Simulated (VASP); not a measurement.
# TaRe (Cm) in VASP: electric field gradients with r2SCAN

Aim: the electric field gradients of TaRe with r2SCAN.

Everything below comes from runs of VASP 6.6.1. Logs are shortened: lines on timing, memory, paths and dates and some standing lists are left out, and cuts for length are marked.

## (1) The cell of the first run

The structure is monoclinic, space group Cm (No. 8). The conventional cell has a = 3.193 Å, b = 4.579 Å, c = 4.444 Å, α = 90.00°, β = 90.00°, γ = 90.00°. Within 3.4 Å of Ta (site symmetry m) lie 8 Re at 2.57 to 3.29 Å and 6 Ta at 2.79 to 3.19 Å. Re (site symmetry m) has 8 Ta at 2.57 to 3.29 Å and 6 Re at 2.79 to 3.19 Å within 3.4 Å.

## (2) Electric field gradients, r2SCAN (shortest bond scaled by 0.94)

Input file POSCAR:

```
TaRe
1.0
    1.5963327900     -2.2893158474      0.0000000000
    1.5963327900      2.2893158474      0.0000000000
    0.0000000000      0.0000000000      4.4440933868
Ta Re
1 1
Direct
    0.4850000000      0.4850000000      0.4850000000
    0.0150000000      0.0150000000      0.0150000000
```

Input file INCAR.step1:

```
ALGO = Normal
EDIFF = 1E-5
ENCUT = 580
GGA = PE
GGA_COMPAT = False
ISMEAR = -1
LASPH = True
LCHARG = False
LREAL = False
LWAVE = True
NBANDS = 16
NELM = 120
PREC = Accurate
SIGMA = 0.05
```

Input file INCAR.step2:

```
ALGO = Normal
EDIFF = 1E-8
ENCUT = 580
GGA_COMPAT = False
ISIF = 2
ISMEAR = -1
ISTART = 1
LASPH = True
LCHARG = False
LEFG = True
LMIXTAU = True
LREAL = False
LWAVE = False
METAGGA = R2SCAN
NBANDS = 16
NELM = 120
PREC = Accurate
SIGMA = 0.05
```

Input file KPOINTS:

```
k-points
0
Gamma
  11 11 7
```

Potentials or basis: VASP PAW PBE potentials, release 64 (Ta_pv, Re).

The run is started by

```console
cat potpaw_PBE.64/Ta_pv/POTCAR potpaw_PBE.64/Re/POTCAR > POTCAR
cp INCAR.step1 INCAR
mpirun -np 1 vasp_std > vasp.out
cp INCAR.step2 INCAR
mpirun -np 1 vasp_std > vasp.out
```

OUTCAR:

```text
EDIFF = 1E-8
   ENCUT = 580
   ISIF = 2
   ISMEAR = -1
   ISTART = 1
   LASPH = True
   LREAL = False
   METAGGA = R2SCAN
   NELM = 120
   PREC = Accurate

 ion  position               nearest neighbor table
   1  0.485  0.485  0.485-   2 2.57   2 2.69   2 2.79   2 2.90   2 3.10   2 3.10   2 3.29   2 3.29

   2  0.015  0.015  0.015-   1 2.57   1 2.69   1 2.79   1 2.90   1 3.10   1 3.10   1 3.29   1 3.29

  LATTYP: Found a base centered orthorhombic cell.
 ALAT       =     3.1926655800
 B/A-ratio  =     1.4341093923
 C/A-ratio  =     1.3919695864

  Lattice vectors:

 A1 = (   1.5963327900,  -2.2893158474,   0.0000000000)
 A2 = (   1.5963327900,   2.2893158474,   0.0000000000)
 A3 = (   0.0000000000,   0.0000000000,   4.4440933868)

Analysis of symmetry for initial positions (statically):
=====================================================================
 Subroutine PRICEL returns:
 Original cell was already a primitive cell.

 Routine SETGRP: Setting up the symmetry group for a
 base centered orthorhombic supercell.

 Subroutine GETGRP returns: Found  2 space group operations
 (whereof  2 operations were pure point group operations)
 out of a pool of  8 trial point group operations.

The static configuration has the point symmetry C_1h.

Analysis of symmetry for dynamics (positions and initial velocities):
=====================================================================
 Subroutine PRICEL returns:
 Original cell was already a primitive cell.

 Routine SETGRP: Setting up the symmetry group for a
 base centered orthorhombic supercell.

 Subroutine GETGRP returns: Found  2 space group operations
 (whereof  2 operations were pure point group operations)
 out of a pool of  8 trial point group operations.

The dynamic configuration has the point symmetry C_1h.

 Subroutine INISYM returns: Found  2 space group operations
 (whereof  2 operations are pure point group operations),
 and found     1 'primitive' translations

----------------------------------------------------------------------------------------

                                     Primitive cell

  volume of cell :      32.4820

  direct lattice vectors                    reciprocal lattice vectors
     1.596332790 -2.289315847  0.000000000     0.313217897 -0.218405862  0.000000000
     1.596332790  2.289315847  0.000000000     0.313217897  0.218405862  0.000000000
     0.000000000  0.000000000  4.444093387     0.000000000  0.000000000  0.225017774

  length of vectors
     2.790921967  2.790921967  4.444093387     0.381846267  0.381846267  0.225017774

  position of ions in fractional coordinates (direct lattice)
     0.485000000  0.485000000  0.485000000
     0.015000000  0.015000000  0.015000000

  ion indices of the primitive-cell ions
   primitive index   ion index
                 1           1
                 2           2

----------------------------------------------------------------------------------------

 KPOINTS: k-points

Automatic generation of k-mesh.
 Grid dimensions read from file:
 generate k-points for:   11   11    7

 Generating k-lattice:

  Cartesian coordinates                     Fractional coordinates (reciprocal lattice)
     0.028474354 -0.019855078  0.000000000     0.090909091  0.000000000  0.000000000
     0.028474354  0.019855078  0.000000000     0.000000000  0.090909091  0.000000000
     0.000000000  0.000000000  0.032145396     0.000000000  0.000000000  0.142857143

  Length of vectors
     0.034713297  0.034713297  0.032145396

  Shift w.r.t. Gamma in fractional coordinates (k-lattice)
     0.000000000  0.000000000  0.000000000

 Subroutine IBZKPT returns following result:
 ===========================================

 Found    234 irreducible k-points:

 Following reciprocal coordinates:
            Coordinates               Weight
  0.000000  0.000000  0.000000      1.000000
  0.090909 -0.000000  0.000000      4.000000
  0.181818  0.000000  0.000000      4.000000
  0.272727  0.000000  0.000000      4.000000
  0.363636  0.000000  0.000000      4.000000
  0.454545  0.000000  0.000000      4.000000
[... 16 lines left out ...]
 -0.272727  0.181818  0.000000      4.000000
 -0.181818  0.181818  0.000000      2.000000
 [... further k-points ...]
   k-points           NKPTS =    234   k-points in BZ     NKDIM =    234   number of bands    NBANDS=     16
   number of dos      NEDOS =    301   number of ions     NIONS =      2
   total plane-waves  NPLWV =  20736
   dimension x,y,z NGX =    24 NGY =   24 NGZ =   36
   dimension x,y,z NGXF=    48 NGYF=   48 NGZF=   72
   ions per type =               1   1
   NGX,Y,Z   is equivalent  to a cutoff of  14.30, 14.30, 13.47 a.u.
   NGXF,Y,Z  is equivalent  to a cutoff of  28.59, 28.59, 26.93 a.u.
 SYSTEM =  unknown system
   PREC   = accura    normal or accurate (medium, high low for compatibility)
   ISTART =      1    job   : 0-new  1-cont  2-samecut
   ICHARG =      0    charge: 1-file 2-atom 10-const
   ISPIN  =      1    spin polarized calculation?
   LNONCOLLINEAR =      F non collinear calculations
   LSORBIT =      F    spin-orbit coupling
   LASPH  =      T    aspherical Exc in radial PAW
   ENCUT  =  580.0 eV  42.63 Ry    6.53 a.u.   5.48  5.48  8.73*2*pi/ulx,y,z
   NELM   =    120;   NELMIN=  2; NELMDL=  0     # of ELM steps
   EDIFF  = 0.1E-07   stopping-criterion for ELM
   LREAL  =      F    real-space projection
   EDIFFG = 0.1E-06   stopping-criterion for IOM
   NSW    =      0    number of steps for IOM
   IBRION =     -1    ionic relax: 0-MD 1-quasi-New 2-CG
   NFREE  =      0    steps in history (QN), initial steepest desc. (CG)
   ISIF   =      2    stress and relaxation
   ISYM   =      2    0-nonsym 1-usesym 2-fastsym
   POTIM  = 0.5000    time-step for ionic-motion
   TEBEG  =    0.0;   TEEND  =   0.0 temperature during run
   PSTRESS=    0.0 pullay stress
   NELECT =      18.0000    total number of electrons
   NUPDOWN=      -1.0000    fix difference up-down
   EMIN   =  10.00;   EMAX   =-10.00  energy-range for DOS
   EFERMI =   0.00;   METHOD = LEGACY
   ISMEAR =    -1;   SIGMA  =   0.05  broadening in eV -4-tet -1-fermi 0-gaus
   EFERMI_NEDOS =   21; number of points for ismear=-14 and -15
   IALGO  =     38    algorithm
   IMIX   =      4    mixing-type and parameters
     AMIX     =   0.40;   BMIX     =  1.00
     AMIX_MAG =   1.60;   BMIX_MAG =  1.00
  volume/ion in A,a.u.               =      16.24       109.60
  Fermi-wavevector in a.u.,A,eV,Ry     =   1.344678  2.541073 24.601487  1.808158
  Thomas-Fermi vector in A             =   2.472652
   LORBIT       =      0    0 simple, 1 ext, 2 COOP (PROOUT), +10 PAW based schemes
   METAGGA = R2SCAN    functional components
   LHFCALC =     F    Hartree Fock is set to
   AEXX    =    0.0000 exact exchange contribution
   IVDW    =     0    specifies the selected vdW correction
   LEPSILON=     F    determine dielectric tensor
   LRPA    =     F    only Hartree local field effects (RPA)
 non-spin polarized calculation
  energy-cutoff  :      580.00
  volume of cell :       32.48
 maximum number of plane-waves:      1055
 NGX is ok and might be reduce to    24
   NGX = 11   NGY = 11   NGZ = 17

 number of electron      18.0000001 magnetization

 Free energy of the ion-electron system (eV)
  ---------------------------------------------------
  ext. energy  EPLUGINS =         0.00000000
  ---------------------------------------------------
  free energy    TOTEN  =      -101.37524821 eV

  energy without entropy =     -101.36698584  energy(sigma->0) =     -101.37111702

 E-fermi :   7.0014     XC(G=0): -14.3644

 val. band max:        6.9755693022   @ k =   0.4545   0.4545   0.0000
 cond. band min:       7.0062459393   @ k =   0.0000   0.0000   0.4286
 fundamental gap:      0.0306766371
 Fermi energy:         7.0013955813

 k-point     1 :       0.0000    0.0000    0.0000
  band No.  band energies     occupation
      1     -28.5216      2.00000
      2     -27.9402      2.00000
      3     -27.7369      2.00000
      4      -2.8520      2.00000
      5       0.7179      2.00000
      6       3.2095      2.00000
[... 8 lines left out ...]
     15      13.7697      0.00000
     16      18.5332      0.00000

 k-point     2 :       0.0909   -0.0000    0.0000
  band No.  band energies     occupation
      1     -28.5125      2.00000
      2     -27.9999      2.00000
      3     -27.7806      2.00000
      4      -2.5514      2.00000
      5       0.9970      2.00000
      6       3.2638      2.00000
[... 8 lines left out ...]
     15      14.2132      0.00000
     16      18.3194      0.00000

 k-point     3 :       0.1818    0.0000    0.0000
  band No.  band energies     occupation
      1     -28.4880      2.00000
      2     -28.2187      2.00000
      3     -27.8327      2.00000
      4      -1.7086      2.00000
      5       1.7195      2.00000
      6       3.3673      2.00000
[... 8 lines left out ...]
     15      15.5498      0.00000
     16      17.4023      0.00000

 k-point     4 :       0.2727    0.0000    0.0000
  band No.  band energies     occupation
      1     -28.5306      2.00000
      2     -28.4555      2.00000
      3     -27.8624      2.00000
      4      -0.5011      2.00000
      5       2.4116      2.00000
      6       3.6339      2.00000
[... 8 lines left out ...]
     15      16.2199      0.00000
     16      17.3953      0.00000
[... 324 lines left out ...]
 k-point    22 :      -0.3636    0.1818    0.0000
  band No.  band energies     occupation
      1     -28.7146      2.00000
      2     -28.3917      2.00000
      3     -28.1046      2.00000
      4       0.5814      2.00000
      5       2.7795      2.00000
      6       3.0349      2.00000
[... 8 lines left out ...]
     15      16.9138      0.00000
     16      17.8338      0.00000

 k-point    23 :      -0.2727    0.1818    0.0000
  band No.  band energies     occupation
      1     -28.4353      2.00000
      2     -28.4213      2.00000
      3     -28.0933      2.00000
      4      -0.5712      2.00000
      5       2.2066      2.00000
      6       3.6030      2.00000
[... 8 lines left out ...]
     15      15.6388      0.00000
     16      17.7643      0.00000

 k-point    24 :      -0.1818    0.1818    0.0000
  band No.  band energies     occupation
      1     -28.4545      2.00000
      2     -28.1485      2.00000
      3     -28.0969      2.00000
      4      -1.4061      2.00000
      5       1.7475      2.00000
      6       4.3184      2.00000
[... 8 lines left out ...]
     15      13.8631      0.00000
     16      18.2851      0.00000

 [... further k-points ...]

------------------------ aborting loop because EDIFF is reached ----------------------------------------

  FORCE on cell =-STRESS in cart. coord.  units (eV):
  Direction    XX          YY          ZZ          XY          YZ          ZX
  --------------------------------------------------------------------------------------
  -------------------------------------------------------------------------------------
  Total        0.4159363      0.3090687      0.6264152      0.0000000      0.0000000      0.2481281
  in kB       20.5161115     15.2448533     30.8980129      0.0000000      0.0000000     12.2389490
  external PRESSURE =      22.2196592 kB  Pullay stress =       0.0000000 kB

 VOLUME and BASIS-vectors are now :
 -----------------------------------------------------------------------------
  energy-cutoff  :      580.00
  volume of cell :       32.48
      direct lattice vectors                 reciprocal lattice vectors
     1.596332790 -2.289315847  0.000000000     0.313217897 -0.218405862  0.000000000
     1.596332790  2.289315847  0.000000000     0.313217897  0.218405862  0.000000000
     0.000000000  0.000000000  4.444093387     0.000000000  0.000000000  0.225017774

 POSITION                                       TOTAL-FORCE (eV/Angst)
 -----------------------------------------------------------------------------------
      1.54844      0.00000      2.15539         0.661017      0.000000      1.873436
      0.04789      0.00000      0.06666        -0.661017      0.000000     -1.873436
 -----------------------------------------------------------------------------------
    total drift:                               -0.000050     -0.000000     -0.000040

  FREE ENERGIE OF THE ION-ELECTRON SYSTEM (eV)
  ---------------------------------------------------
  free  energy   TOTEN  =      -101.3752482066 eV

  energy  without entropy=     -101.3669858392  energy(sigma->0) =     -101.37111702

 Electric field gradients (V/A^2)
---------------------------------------------------------------------
 ion       V_xx      V_yy      V_zz      V_xy      V_xz      V_yz
---------------------------------------------------------------------
   1    -105.480   143.403   -37.923     0.000     3.561     0.000
   2      99.255   -26.177   -73.078     0.000     1.662    -0.000
---------------------------------------------------------------------

 Electric field gradients after diagonalization (V/A^2)
 (convention: |V_zz| > |V_xx| > |V_yy|)
----------------------------------------------------------------------
 ion       V_xx      V_yy      V_zz     asymmetry (V_yy - V_xx)/ V_zz
----------------------------------------------------------------------
   1    -105.667   -37.736   143.403       0.474
   2     -73.094   -26.177    99.272       0.473
----------------------------------------------------------------------

           NMR quadrupolar parameters

 Cq : quadrupolar parameter    Cq=e*Q*V_zz/h
 eta: asymmetry parameters     (V_yy - V_xx)/ V_zz
 Q  : nuclear electric quadrupole moment in mb (millibarn)
----------------------------------------------------------------------
 ion       Cq(MHz)       eta       Q (mb)
----------------------------------------------------------------------
   1       0.347       0.474       1.000
   2       0.240       0.473       1.000
----------------------------------------------------------------------
```

Run time: 27 min. Hardware: 1 thread of Oxide Virtual Turin-like, shared host; peak memory 0.25 GiB.

What came out:

```yaml
Free_energy: -101.3752 eV
Pressure: 2.2 GPa
Largest_force: 1.987 eV/Å
Band_gap_on_the_k_mesh: zero (bands 9 and 10 overlap by 3.33 eV)
Largest_electric_field_gradient_by_atom: Ta +143.4; Re +99.3 V/Å²
```

Forces on the atoms (eV/Å):
```
Ta   0.661  0.000  1.873
Re  -0.661  0.000 -1.873
```

Stress tensor (GPa, compression positive):
```
2.05 0.00 1.22
0.00 1.52 0.00
1.22 0.00 3.09
```

Electric field gradients, principal values (V/Å²):
```
atom    least    middle  greatest (by size)
1 Ta  -37.736  -105.667             143.403
2 Re  -26.177   -73.094              99.272
```

Caveat: the cell differs from its parent crystal (shortest bond scaled by 0.94); without QUAD_EFG the Cq values of the log hold for a quadrupole moment of 1 mb, not for the nuclei; the PAW data sets were made with another functional, which shifts forces and pressure a little; spin-orbit coupling is left out, which moves the levels of the heavy elements.

The gap in the log of VASP goes by the Fermi energy; the results here count the filled bands.